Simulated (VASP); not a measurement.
## LaBi: pressure against volume, fitted and tested on a withheld row

The database entry behind the starting cell differs from later determinations by our own check (about 0.2 % short), so it need not match the best structure at ambient conditions.

System: LaBi, 1 La and 1 Bi in the cell, space group Fm-3m. From the study “LaBi: structure and properties in VASP”.

Method: r2SCAN; plane waves and PAW (La, Bi_d) (VASP 6.6.1). Settings shared by all rows: PAW datasets (La, Bi_d), PAW release PBE 64, 6×6×6 k-mesh, ENCUT 400 eV, ISMEAR 1, SIGMA 0.2 eV. Spin-orbit coupling is left out, and with elements this heavy it would split and shift bands near the Fermi level. The k-sampling is coarse for a metal, so the Fermi level, pressures and the shape of the cell carry errors. Modes at Γ alone can't show that the crystal is stable at other wave vectors. No search among competing phases was made, and a listed structure need not be the one stable at ambient conditions. All values are for a static lattice at zero temperature.

Each row is one run; the cell is scaled evenly and the fractional positions agree within 0.0002.

The table, with one value held back:

| volume (Å³/atom) | pressure (GPa) |
| --- | --- |
| 34.637 | ? |
| 35.374 | 2.324 |
| 36.111 | 1.113 |
| 36.848 | 0.018 |
| 37.585 | -0.941 |
| 38.322 | -1.817 |
| 39.059 | -2.606 |

Fit the rows given and predict the pressure at volume = 34.637 Å³/atom.

**Law.** The bulk modulus is B = −dP/d ln V, and it changes with volume, so the pressure is fitted as a parabola in u = ln(V/36.848). In symbols, P = c0 + c1 u + c2 u², with pressure in GPa.

**Fit.** Least squares on 6 rows gives c0 = 0.028568, c1 = -51.5888 and c2 = 111.134.

| volume (Å³/atom) | u | computed | fit | computed − fit |
| --- | --- | --- | --- | --- |
| 35.374 | -0.040824 | 2.324 | 2.3199 | 0.0041 |
| 36.111 | -0.020204 | 1.113 | 1.1162 | -0.0032 |
| 36.848 | 0 | 0.018 | 0.0286 | -0.0106 |
| 37.585 | 0.019804 | -0.941 | -0.9495 | 0.0085 |
| 38.322 | 0.039223 | -1.817 | -1.8239 | 0.0069 |
| 39.059 | 0.058272 | -2.606 | -2.6002 | -0.0058 |

At V = 36.848, where u = 0, the slope gives B = −dP/d ln V = 51.6 GPa. The fit crosses zero pressure at u = 5.5e-4, V = 36.87 Å³/atom.

**Prediction.** At volume = 34.637 Å³/atom, u = -0.061879, so the law predicts 3.6464 GPa. The computed value is 3.674 GPa, 0.0276 above the prediction (0.8 % of it). The row lies beyond the fitted rows, so this is an extrapolation. The miss is 4 times the rms residual of the fit, 0.0070.

Measured cost of this study's runs, whether or not they are used above (VASP, SCF, r2SCAN, LaBi, 2 atoms, k-mesh 6×6×6, cutoff 400 eV): 7 runs, 45 to 51 s each, on 2 MPI ranks of AMD EPYC 7R43 (Zen 3), shared host.

[Hosts, paths, dates, database ids (printed as entryN), source tags and the programs' standing remarks are cut or masked in the printed files.]

[A measured line is paired with the nearest computed mode of its activity, which favours agreement.]

[In band tables of VASP the shares of atoms and orbitals are scaled to a sum of 1 inside the atoms' spheres.]
